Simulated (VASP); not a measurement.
## TiAl3: energy above the fitted minimum against volume, fitted and tested on a withheld row

System: TiAl3, 1 Ti and 3 Al in the cell, space group I4/mmm. From the study “TiAl3 with r2SCAN + rVV10: from relaxation to properties”.

Method: Birch-Murnaghan fit, r2SCAN with rVV10; plane waves and PAW (VASP 6.6.1). The k-sampling is coarse for a metal, so the Fermi level, pressures and the shape of the cell carry errors. With an odd electron count and no spin the cell is a metal by construction. No search among competing phases was made, and a listed structure need not be the one stable at ambient conditions. All values are for a static lattice at zero temperature.

Results; the value marked ? is withheld:

| volume (Å³/atom) | energy above the fitted minimum (eV/atom) |
| --- | --- |
| 14.621 | ? |
| 14.933 | 0.01061 |
| 15.244 | 0.00278 |
| 15.555 | 0.00000 |
| 15.866 | 0.00185 |
| 16.177 | 0.00781 |
| 16.488 | 0.01754 |

Q: What energy above the fitted minimum should the row at volume = 14.621 Å³/atom hold? Fit a suitable law to the other rows.

**Law.** Energy against volume follows the Birch–Murnaghan form, which is a polynomial in the Eulerian strain: third order, a cubic in t = (V/15.555)^(−2/3) − 1. In symbols, E = c0 + c1 t + c2 t² + c3 t³, with energy above the fitted minimum in eV/atom.

**Fit.** Least squares on 6 rows gives c0 = 1.2282e-5, c1 = 0.0292179, c2 = 12.8641 and c3 = 0.421994.

| volume (Å³/atom) | t | computed | fit | computed − fit |
| --- | --- | --- | --- | --- |
| 14.933 | 0.027579 | 0.01061 | 0.010612 | -0.000002 |
| 15.244 | 0.013555 | 0.00278 | 0.002773 | 0.000007 |
| 15.555 | 0 | 0.00000 | 0.000012 | -0.000012 |
| 15.866 | -0.013111 | 0.00185 | 0.001840 | 0.000010 |
| 16.177 | -0.0258 | 0.00781 | 0.007814 | -0.000004 |
| 16.488 | -0.038089 | 0.01754 | 0.017539 | 0.000001 |

The slope vanishes at t = -0.001136, so the minimum lies at V = 15.555 × (1 + t)^(−3/2) = 15.58 Å³/atom. There B = V d²E/dV² = (4/9)(1 + t)² (d²E/dt²) / V = 117 GPa.

**Prediction.** At volume = 14.621 Å³/atom, t = 0.042146, so the law predicts 0.024126 eV/atom. The computed value is 0.02399 eV/atom, 0.000136 below the prediction. The row lies beyond the fitted rows, so this is an extrapolation. The miss is 18 times the rms residual of the fit, 0.000007.

Measured cost of this study's runs, whether or not they are used above (VASP, r2SCAN+rVV10, TiAl3, 4 atoms, cutoff 400 eV), all on 4 MPI ranks of Intel Xeon 6975P-C (Granite Rapids), shared host:

| run | k-mesh | runs | wall time |
| --- | --- | --- | --- |
| cell relaxation | 7×7×7 | 1 | 2.2 min |
| SCF | 7×7×7 | 8 | 21 to 39 s each |
| SCF and bands | 7×7×7 | 1 | 83 s |
| SCF and DOS | 10×10×10 | 1 | 69 s |
| SCF and optical response | 10×10×10 | 1 | 1.8 min |

[Hosts, paths, dates, database ids (printed as entryN), source tags and the programs' standing remarks are cut or masked in the printed files.]

[A measured line is paired with the nearest computed mode of its activity, which favours agreement.]

[In band tables of VASP the shares of atoms and orbitals are scaled to a sum of 1 inside the atoms' spheres.]
